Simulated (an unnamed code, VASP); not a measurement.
# B (Boron): VASP beside the unnamed code, part 2 of 2

Aim: how closely do two programs agree when they are given the same cell, functional and k mesh? The structure shown comes from an earlier run, which isn't shown and may have moved the atoms alone.

VASP 6.6.1 and the unnamed code.

So far: The starting structure; the unnamed code: elastic constants, LDA.

### Step 3. VASP: elastic constants, LDA

Level of this step: LDA; plane waves and PAW (B) (VASP).

The same cell, functional (in two slightly different forms), mesh and smearing now go to VASP, with its own data sets.

Lines of VASP's logs that name or quote its potential files are left out.

INCAR

```
SYSTEM = B
PREC = Accurate
ENCUT = 500
EDIFF = 1E-08
NELM = 120
ISMEAR = 0
SIGMA = 0.02
LREAL = .FALSE.
ALGO = Normal
GGA = CA
NBANDS = 30
LORBIT = 11
LWAVE = .FALSE.
LCHARG = .FALSE.
ISIF = 3
IBRION = 6
NFREE = 2
POTIM = 0.015
NSW = 1
LASPH = .TRUE.
GGA_COMPAT = .FALSE.
EFERMI = MIDGAP
KPAR = 2
```

POSCAR

```
B
1.0
    2.4174237866      1.3957002739      4.1174508148
   -2.4174237866      1.3957002739      4.1174508148
    0.0000000000     -2.7914005479      4.1174508148
B
12
Direct
    0.0104512253      0.6543203751      0.0104512253
    0.0104512253      0.0104512253      0.6543203751
    0.6543203751      0.0104512253      0.0104512253
    0.9895487747      0.3456796249      0.9895487747
    0.3456796249      0.9895487747      0.9895487747
    0.9895487747      0.9895487747      0.3456796249
    0.2216808892      0.6298122771      0.2216808892
    0.2216808892      0.2216808892      0.6298122771
    0.6298122771      0.2216808892      0.2216808892
    0.7783191108      0.3701877229      0.7783191108
    0.3701877229      0.7783191108      0.7783191108
    0.7783191108      0.7783191108      0.3701877229
```

KPOINTS

```
Automatic mesh
0
Gamma
6 6 6
0 0 0
```

The projector-augmented-wave data sets are B (LDA family, release 64).

Launch:

```bash
$ mpirun -np 2 vasp_std
```

Numbers of over 12 decimals in the logs are rounded to 6 here.

The log of the run:

```text
[banner, memory and clock lines left out]
running    2 mpi-ranks, on    1 nodes
 distrk:  each k-point on    1 cores,    2 groups
 distr:  one band on    1 cores,    1 groups

 POSCAR found type information on POSCAR B
 POSCAR found :  1 types and      12 ions
 LDA part: xc-table for (Slater(with rela. corr.)+CA(PZ))
 , standard interpolation
 POSCAR, INCAR and KPOINTS ok, starting setup
 FFT: planning ... GRIDC
 FFT: planning ... GRID_SOFT
 FFT: planning ... GRID
 WAVECAR not read
 entering main loop
       N       E                     dE             d eps       ncg     rms          rms(c)
DAV:   1     0.642816830104E+02    0.64282E+02   -0.16381E+04  1920   0.107E+03
DAV:   2    -0.899726583907E+02   -0.15425E+03   -0.14716E+03  2408   0.222E+02
DAV:   3    -0.952444255743E+02   -0.52718E+01   -0.52301E+01  2592   0.368E+01
DAV:   4    -0.952797169708E+02   -0.35291E-01   -0.35257E-01  2546   0.316E+00
DAV:   5    -0.952800646560E+02   -0.34769E-03   -0.34764E-03  2506   0.301E-01    0.109E+01
DAV:   6    -0.906842378595E+02    0.45958E+01   -0.51802E+00  2196   0.116E+01    0.572E+00
DAV:   7    -0.896548868556E+02    0.10294E+01   -0.25439E+00  2358   0.769E+00    0.179E+00
DAV:   8    -0.896058625118E+02    0.49024E-01   -0.31788E-01  2328   0.291E+00    0.459E-01
DAV:   9    -0.896045136960E+02    0.13488E-02   -0.30786E-02  2326   0.953E-01    0.169E-01
DAV:  10    -0.896038311761E+02    0.68252E-03   -0.43873E-03  2292   0.372E-01    0.486E-02
DAV:  11    -0.896038078273E+02    0.23349E-04   -0.23202E-04  2396   0.860E-02    0.156E-02
DAV:  12    -0.896037884913E+02    0.19336E-04   -0.46750E-05  2434   0.381E-02    0.477E-03
DAV:  13    -0.896037894078E+02   -0.91653E-06   -0.84447E-06  2504   0.140E-02    0.196E-03
DAV:  14    -0.896037893007E+02    0.10714E-06   -0.54820E-07  2348   0.378E-03    0.881E-04
DAV:  15    -0.896037892814E+02    0.19244E-07   -0.10387E-07  2340   0.174E-03    0.253E-04
DAV:  16    -0.896037892813E+02    0.13688E-09   -0.79422E-09  1538   0.477E-04
   1 F= -.89603789E+02 E0= -.89603789E+02  d E =0.000000E+00
[... from here on, the cycles between the ionic steps are left out ...]
   2 F= -.89578121E+02 E0= -.89578121E+02  d E =0.000000E+00
   3 F= -.89555090E+02 E0= -.89555090E+02  d E =0.000000E+00
  13 F= -.89587066E+02 E0= -.89587066E+02  d E =0.000000E+00
  14 F= -.89601051E+02 E0= -.89601051E+02  d E =0.000000E+00
  15 F= -.89600588E+02 E0= -.89600588E+02  d E =0.000000E+00
  16 F= -.89600150E+02 E0= -.89600150E+02  d E =0.000000E+00
  17 F= -.89600449E+02 E0= -.89600449E+02  d E =0.000000E+00
  18 F= -.89601588E+02 E0= -.89601588E+02  d E =0.000000E+00
  19 F= -.89601166E+02 E0= -.89601166E+02  d E =0.000000E+00
  20 F= -.89601832E+02 E0= -.89601832E+02  d E =0.000000E+00
 Finite differences progress:
  Degree of freedom:  10/ 10
  Displacement:        1/  2
  Total:              19/ 20
 bond charge predicted
       N       E                     dE             d eps       ncg     rms          rms(c)
DAV:   1    -0.896031471178E+02   -0.13147E-02   -0.58076E-01  4176   0.395E+00    0.220E-01
DAV:   2    -0.896020280052E+02    0.11191E-02   -0.84415E-03  5240   0.519E-01    0.112E-01
DAV:   3    -0.896016563668E+02    0.37164E-03   -0.12326E-03  5296   0.189E-01    0.280E-02
DAV:   4    -0.896016524949E+02    0.38719E-05   -0.21001E-04  5050   0.776E-02    0.134E-02
DAV:   5    -0.896016507619E+02    0.17329E-05   -0.11527E-05  5084   0.197E-02    0.383E-03
DAV:   6    -0.896016507624E+02   -0.48431E-09   -0.14546E-06  5162   0.632E-03    0.147E-03
DAV:   7    -0.896016507563E+02    0.61113E-08   -0.78925E-08  5108   0.151E-03
  21 F= -.89601651E+02 E0= -.89601651E+02  d E =0.000000E+00
 Finite differences progress:
  Degree of freedom:  10/ 10
  Displacement:        2/  2
  Total:              20/ 20
```

OUTCAR, selected parts (step 3):

```text
ion  position               nearest neighbor table
   1  0.010  0.654  0.010-   4 1.65   2 1.72   3 1.72   7 1.77  11 1.77  12 1.77
   2  0.010  0.010  0.654-   6 1.65   3 1.72   1 1.72   8 1.77  10 1.77  11 1.77
   3  0.654  0.010  0.010-   5 1.65   2 1.72   1 1.72   9 1.77  10 1.77  12 1.77
   4  0.990  0.346  0.990-   1 1.65   6 1.72   5 1.72  10 1.77   9 1.77   8 1.77
   5  0.346  0.990  0.990-   3 1.65   6 1.72   4 1.72  11 1.77   7 1.77   8 1.77
   6  0.990  0.990  0.346-   2 1.65   4 1.72   5 1.72  12 1.77   9 1.77   7 1.77
   7  0.222  0.630  0.222-  12 1.76  11 1.76   1 1.77   5 1.77   6 1.77   8 1.97   9 1.97
   8  0.222  0.222  0.630-  10 1.76  11 1.76   2 1.77   4 1.77   5 1.77   7 1.97   9 1.97
   9  0.630  0.222  0.222-  12 1.76  10 1.76   3 1.77   4 1.77   6 1.77   8 1.97   7 1.97
  10  0.778  0.370  0.778-   8 1.76   9 1.76   4 1.77   3 1.77   2 1.77  12 1.97  11 1.97
  11  0.370  0.778  0.778-   8 1.76   7 1.76   5 1.77   1 1.77   2 1.77  12 1.97  10 1.97
  12  0.778  0.778  0.370-   7 1.76   9 1.76   6 1.77   3 1.77   1 1.77  10 1.97  11 1.97

  LATTYP: Found a trigonal (rhomboedric) cell.
 ALAT       =     4.9744666278
 COS(alpha) =     0.5276732585

 Subroutine GETGRP returns: Found 12 space group operations
 (whereof 12 operations were pure point group operations)

The static configuration has the point symmetry D_3d.

 Found     32 irreducible k-points:

   k-points           NKPTS =     32   k-points in BZ     NKDIM =     32   number of bands    NBANDS=     30

   dimension x,y,z NGX =    36 NGY =   36 NGZ =   36
   dimension x,y,z NGXF=    72 NGYF=   72 NGZF=   72

   ENCUT  =  500.0 eV  36.75 Ry    6.06 a.u.   9.07  9.07  9.07*2*pi/ulx,y,z

   NELECT =      36.0000    total number of electrons

 k-points in reciprocal lattice and weights: Automatic mesh
   0.00000000  0.00000000  0.00000000       0.005
   0.16666667 -0.00000000 -0.00000000       0.028
   0.33333333  0.00000000 -0.00000000       0.028
   0.50000000  0.00000000 -0.00000000       0.014
   0.16666667  0.16666667 -0.00000000       0.028
   0.33333333  0.16666667  0.00000000       0.056
   0.50000000  0.16666667 -0.00000000       0.056
  -0.33333333  0.16666667  0.00000000       0.056
  -0.16666667  0.16666667  0.00000000       0.028
[...]
-0.33333333  0.50000000  0.33333333       0.028
   0.50000000  0.50000000  0.50000000       0.005

 average (electrostatic) potential at core
       1 -30.0815       2 -30.0848       3 -30.0848       4 -30.0838       5 -30.0876
       6 -30.0876       7 -31.5866       8 -31.5878       9 -31.5878      10 -31.5910
      11 -31.5907      12 -31.5907

 E-fermi :   7.0670

 k-point     1 :       0.0000    0.0000    0.0000
  band No.  band energies     occupation
    ...
     14       1.7753      2.00000
     15       4.9157      2.00000
     16       5.6111      2.00000
     17       5.6117      2.00000
     18       6.0093      2.00000
     19       7.7552      0.00000
     20      11.0632      0.00000
     21      11.0674      0.00000
     22      11.1612      0.00000
     23      11.1734      0.00000
    ...

 k-point     2 :       0.1667   -0.0000   -0.0000
  band No.  band energies     occupation
    ...
     14       2.5549      2.00000
     15       4.6631      2.00000
     16       5.0456      2.00000
     17       5.1781      2.00000
     18       5.7463      2.00000
     19       8.0385      0.00000
     20       9.9485      0.00000
     21      10.4716      0.00000
     22      11.8009      0.00000
     23      12.2501      0.00000
    ...

 k-point     3 :       0.3333    0.0000   -0.0000
  band No.  band energies     occupation
    ...
     14       3.1532      2.00000
     15       3.8854      2.00000
     16       3.9666      2.00000
     17       4.2977      2.00000
     18       5.8353      2.00000
     19       8.4733      0.00000
     20      10.0753      0.00000
     21      10.3408      0.00000
     22      10.8934      0.00000
[...]
1.556505 -0.898648  9.572156    -0.253039    0.146092    0.284646
     -1.556505 -0.898648  9.572156     0.253039    0.146092    0.284646
      0.000000  1.797297  9.572156    -0.000000   -0.292184    0.284646
     -0.986627  0.569629  4.418741     0.013537   -0.007815   -0.005225
      0.000000 -1.139258  4.418741     0.000000    0.015631   -0.005225
      0.986627  0.569629  4.418741    -0.013537   -0.007815   -0.005225
      0.986627 -0.569629  7.933611    -0.013537    0.007815    0.005225
     -0.986627 -0.569629  7.933611     0.013537    0.007815    0.005225
      0.000000  1.139258  7.933611     0.000000   -0.015631    0.005225

   2 f  =   34.566587 THz   217.188271 2PiTHz 1153.017227 cm-1   142.955852 meV
             X         Y         Z           dx          dy          dz
     -1.556505  0.898648  2.780197    -0.156371    0.017796    0.242594
      0.000000 -1.797297  2.780197    -0.000000    0.288639   -0.485189
      1.556505  0.898648  2.780197     0.156371    0.017796    0.242595
      1.556505 -0.898648  9.572156     0.156371   -0.017796   -0.242594
     -1.556505 -0.898648  9.572156    -0.156371   -0.017796   -0.242595
      0.000000  1.797297  9.572156     0.000000   -0.288639    0.485189
     -0.986627  0.569629  4.418741     0.026326    0.022499   -0.043023
      0.000000 -1.139258  4.418741     0.000000   -0.023098    0.086046
      0.986627  0.569629  4.418741    -0.026326    0.022499   -0.043023
      0.986627 -0.569629  7.933611    -0.026326   -0.022499    0.043023
     -0.986627 -0.569629  7.933611     0.026326   -0.022499    0.043023
      0.000000  1.139258  7.933611    -0.000000    0.023098   -0.086046

   3 f  =   34.566587 THz   217.188271 2PiTHz 1153.017227 cm-1   142.955852 meV
             X         Y         Z           dx          dy          dz
     -1.556505  0.898648  2.780197     0.198358   -0.156371   -0.420186
      0.000000 -1.797297  2.780197    -0.072485   -0.000000    0.000000
      1.556505  0.898648  2.780197     0.198358    0.156371    0.420185
      1.556505 -0.898648  9.572156    -0.198358    0.156371    0.420186
     -1.556505 -0.898648  9.572156    -0.198358   -0.156371   -0.420185
      0.000000  1.797297  9.572156     0.072485    0.000000   -0.000000
     -0.986627  0.569629  4.418741    -0.007899    0.026326    0.074518
      0.000000 -1.139258  4.418741     0.037698    0.000000   -0.000000
      0.986627  0.569629  4.418741    -0.007899   -0.026326   -0.074518
      0.986627 -0.569629  7.933611     0.007899   -0.026326   -0.074518
     -0.986627 -0.569629  7.933611     0.007899    0.026326    0.074518
      0.000000  1.139258  7.933611    -0.037698   -0.000000    0.000000

   4 f  =   28.904629 THz   181.613138 2PiTHz  964.154627 cm-1   119.539885 meV
             X         Y         Z           dx          dy          dz
     -1.556505  0.898648  2.780197     0.348266   -0.201072   -0.007271
      0.000000 -1.797297  2.780197     0.000000    0.402143   -0.007271
      1.556505  0.898648  2.780197    -0.348266   -0.201072   -0.007271
      1.556505 -0.898648  9.572156     0.348266   -0.201072   -0.007271
     -1.556505 -0.898648  9.572156    -0.348266   -0.201072   -0.007271
      0.000000  1.797297  9.572156    -0.000000    0.402143   -0.007271
     -0.986627  0.569629  4.418741    -0.060255    0.034788    0.007322
      0.000000 -1.139258  4.418741     0.000000   -0.069577    0.007322
      0.986627  0.569629  4.418741     0.060255    0.034788    0.007322
      0.986627 -0.569629  7.933611    -0.060255    0.034788    0.007322
     -0.986627 -0.569629  7.933611     0.060255    0.034788    0.007322
      0.000000  1.139258  7.933611    -0.000000   -0.069577    0.007322

   5 f  =   28.848726 THz   181.261891 2PiTHz  962.289916 cm-1   119.308690 meV
             X         Y         Z           dx          dy          dz
     -1.556505  0.898648  2.780197    -0.162658    0.093911   -0.177542
      0.000000 -1.797297  2.780197     0.000000   -0.187821   -0.177542
      1.556505  0.898648  2.780197     0.162658    0.093911   -0.177542
      1.556505 -0.898648  9.572156     0.162658   -0.093911    0.177542
     -1.556505 -0.898648  9.572156    -0.162658   -0.093911    0.177542
      0.000000  1.797297  9.572156    -0.000000    0.187821    0.177542
     -0.986627  0.569629  4.418741     0.264299   -0.152593    0.082038
      0.000000 -1.139258  4.418741     0.000000    0.305186    0.082038
      0.986627  0.569629  4.418741    -0.264299   -0.152593    0.082038
      0.986627 -0.569629  7.933611    -0.264299    0.152593   -0.082038
     -0.986627 -0.569629  7.933611     0.264299    0.152593   -0.082038
      0.000000  1.139258  7.933611    -0.000000   -0.305186   -0.082038

   6 f  =   27.126937 THz   170.443573 2PiTHz  904.857226 cm-1   112.187947 meV
             X         Y         Z           dx          dy          dz
     -1.556505  0.898648  2.780197     0.095375   -0.265679    0.154492
      0.000000 -1.797297  2.780197    -0.364794    0.000000    0.000000
      1.556505  0.898648  2.780197     0.095375    0.265679   -0.154492
      1.556505 -0.898648  9.572156    -0.095375    0.265679   -0.154492
     -1.556505 -0.898648  9.572156    -0.095375   -0.265679    0.154492
      0.000000  1.797297  9.572156     0.364794   -0.000000   -0.000000
     -0.986627  0.569629  4.418741    -0.214093   -0.013481   -0.075542
      0.000000 -1.139258  4.418741    -0.237442   -0.000000   -0.000000
      0.986627  0.569629  4.418741    -0.214093    0.013481    0.075542
      0.986627 -0.569629  7.933611     0.214093    0.013481    0.075542
     -0.986627 -0.569629  7.933611     0.214093   -0.013481   -0.075542
      0.000000  1.139258  7.933611     0.237442    0.000000    0.000000

   7 f  =   27.126937 THz   170.443573 2PiTHz  904.857226 cm-1   112.187947 meV
             X         Y         Z           dx          dy          dz
     -1.556505  0.898648  2.780197     0.265679    0.211404    0.089196
      0.000000 -1.797297  2.780197    -0.000000   -0.248765   -0.178392
      1.556505  0.898648  2.780197    -0.265679    0.211404    0.089196
      1.556505 -0.898648  9.572156    -0.265679   -0.211404   -0.089196
     -1.556505 -0.898648  9.572156     0.265679   -0.211404   -0.089196
      0.000000  1.797297  9.572156     0.000000    0.248765    0.178392
     -0.986627  0.569629  4.418741     0.013481    0.229659   -0.043614
      0.000000 -1.139258  4.418741    -0.000000    0.206310    0.087229
      0.986627  0.569629  4.418741    -0.013481    0.229659   -0.043614
      0.986627 -0.569629  7.933611    -0.013481   -0.229659    0.043614
     -0.986627 -0.569629  7.933611     0.013481   -0.229659    0.043614
      0.000000  1.139258  7.933611     0.000000   -0.206310   -0.087229

   8 f  =   25.351634 THz   159.289014 2PiTHz  845.639483 cm-1   104.845886 meV
             X         Y         Z           dx          dy          dz
     -1.556505  0.898648  2.780197     0.045130   -0.026056    0.222660
      0.000000 -1.797297  2.780197    -0.000000    0.052111    0.222660
      1.556505  0.898648  2.780197    -0.045130   -0.026056    0.222660
      1.556505 -0.898648  9.572156     0.045130   -0.026056    0.222660
     -1.556505 -0.898648  9.572156    -0.045130   -0.026056    0.222660
      0.000000  1.797297  9.572156    -0.000000    0.052111    0.222660
     -0.986627  0.569629  4.418741     0.220390   -0.127242   -0.222736
      0.000000 -1.139258  4.418741    -0.000000    0.254485   -0.222736
      0.986627  0.569629  4.418741    -0.220390   -0.127242   -0.222736
    [... 421 further lines ...]
     -0.986627 -0.569629  7.933611    -0.053171    0.283655   -0.000006
      0.000000  1.139258  7.933611    -0.053198    0.283732    0.000016

 ELASTIC MODULI CONTR FROM IONIC RELAXATION (kBar)
 Direction    XX          YY          ZZ          XY          YZ          ZX
 --------------------------------------------------------------------------------
 XX       -1381.5367    245.2244     96.9210      0.0000    144.3679     -0.0000
 YY         245.2244  -1381.5367     96.9210     -0.0000   -144.3679     -0.0000
 ZZ          96.9210     96.9210   -456.2353      0.0000      0.0000     -0.0000
 XY           0.0000      0.0000      0.0000   -813.3805      0.0000    144.3679
 YZ         144.3679   -144.3679      0.0000      0.0000   -717.6412     -0.0000
 ZX          -0.0000     -0.0000     -0.0000    144.3679      0.0000   -717.6412
 --------------------------------------------------------------------------------

 TOTAL ELASTIC MODULI (kBar)
 Direction    XX          YY          ZZ          XY          YZ          ZX
 --------------------------------------------------------------------------------
 XX        4955.4706   1190.1213    515.8233      0.0000    268.1675     -0.0000
 YY        1190.1213   4955.4706    515.8233     -0.0000   -268.1675     -0.0000
 ZZ         515.8233    515.8233   6410.9668      0.0000     -0.0000     -0.0000
 XY           0.0000      0.0000      0.0000   1882.6746      0.0000    268.1675
 YZ         268.1675   -268.1675     -0.0000      0.0000   2145.4432     -0.0000
 ZX          -0.0000     -0.0000     -0.0000    268.1675      0.0000   2145.4432
 --------------------------------------------------------------------------------

 total charge
# of ion       s       p       d       tot
------------------------------------------
    1        0.712   1.456   0.000   2.168
    2        0.712   1.456   0.000   2.168
    3        0.712   1.456   0.000   2.168
    4        0.712   1.456   0.000   2.168
    5        0.712   1.456   0.000   2.168
    6        0.712   1.456   0.000   2.168
    7        0.661   1.343   0.000   2.004
    8        0.661   1.343   0.000   2.004
    9        0.661   1.343   0.000   2.004
   10        0.661   1.343   0.000   2.004
   11        0.661   1.343   0.000   2.004
   12        0.661   1.343   0.000   2.004
--------------------------------------------------
tot          8.239  16.794   0.000  25.033
```

The last energy, forces, stress and levels in OUTCAR belong to the last displaced cell, not to the cell of POSCAR.

Levels, forces or a CONTCAR printed for this step are those of its last displaced cell, not of the structure at rest.

### Step 4. Side by side

Known differences besides the potentials themselves: the two LDA forms differ slightly; the cutoff is 420 eV in the unnamed code and 500 eV in VASP; VASP's log shows a relativistic correction to its local exchange, the unnamed code's none; VASP takes each elastic constant from one size of strain, the unnamed code from those that its log lists. Total energies have different zeros and are not compared.

Both answers:

| quantity | unnamed code | VASP | difference |
| --- | --- | --- | --- |
| C11 (GPa) | 496.4 | 495.6 | +0.16 % |
| C22 (GPa) | 496.4 | 495.6 | +0.16 % |
| C33 (GPa) | 642.1 | 641.1 | +0.16 % |
| C12 (GPa) | 119.8 | 119.0 | +0.65 % |
| C13 (GPa) | 52.0 | 51.6 | +0.73 % |
| C23 (GPa) | 52.0 | 51.6 | +0.73 % |
| C44 (GPa) | 214.7 | 214.5 | +0.09 % |
| C55 (GPa) | 214.7 | 214.5 | +0.09 % |
| C66 (GPa) | 188.3 | 188.3 | +0.01 % |

### Step 5. Summary of results

| Item | Value |
| --- | --- |
| difference in C13 (elastic constants, LDA) | 0.73 % |

In words: The difference in C13 is 0.73 % (elastic constants, LDA), within the 5 % picked in this series as the mark of a large difference. Such differences can come from data sets, numerical settings and the points named under the comparisons, not from the functional's error against experiment.

[Lines on the potential files, build, host, timing and source positions are cut from VASP's logs without a mark.]

[Logs are printed without paths, hosts, clocks, repeated set-up lines and the standing remarks that a program may print on its own settings, such as how far it seeks lower states.]

[Hosts, paths, dates, database ids (printed as entryN), source tags and the programs' standing remarks are cut or masked in the printed files.]

[VASP runs that did not converge can be left out without a line of their own.]
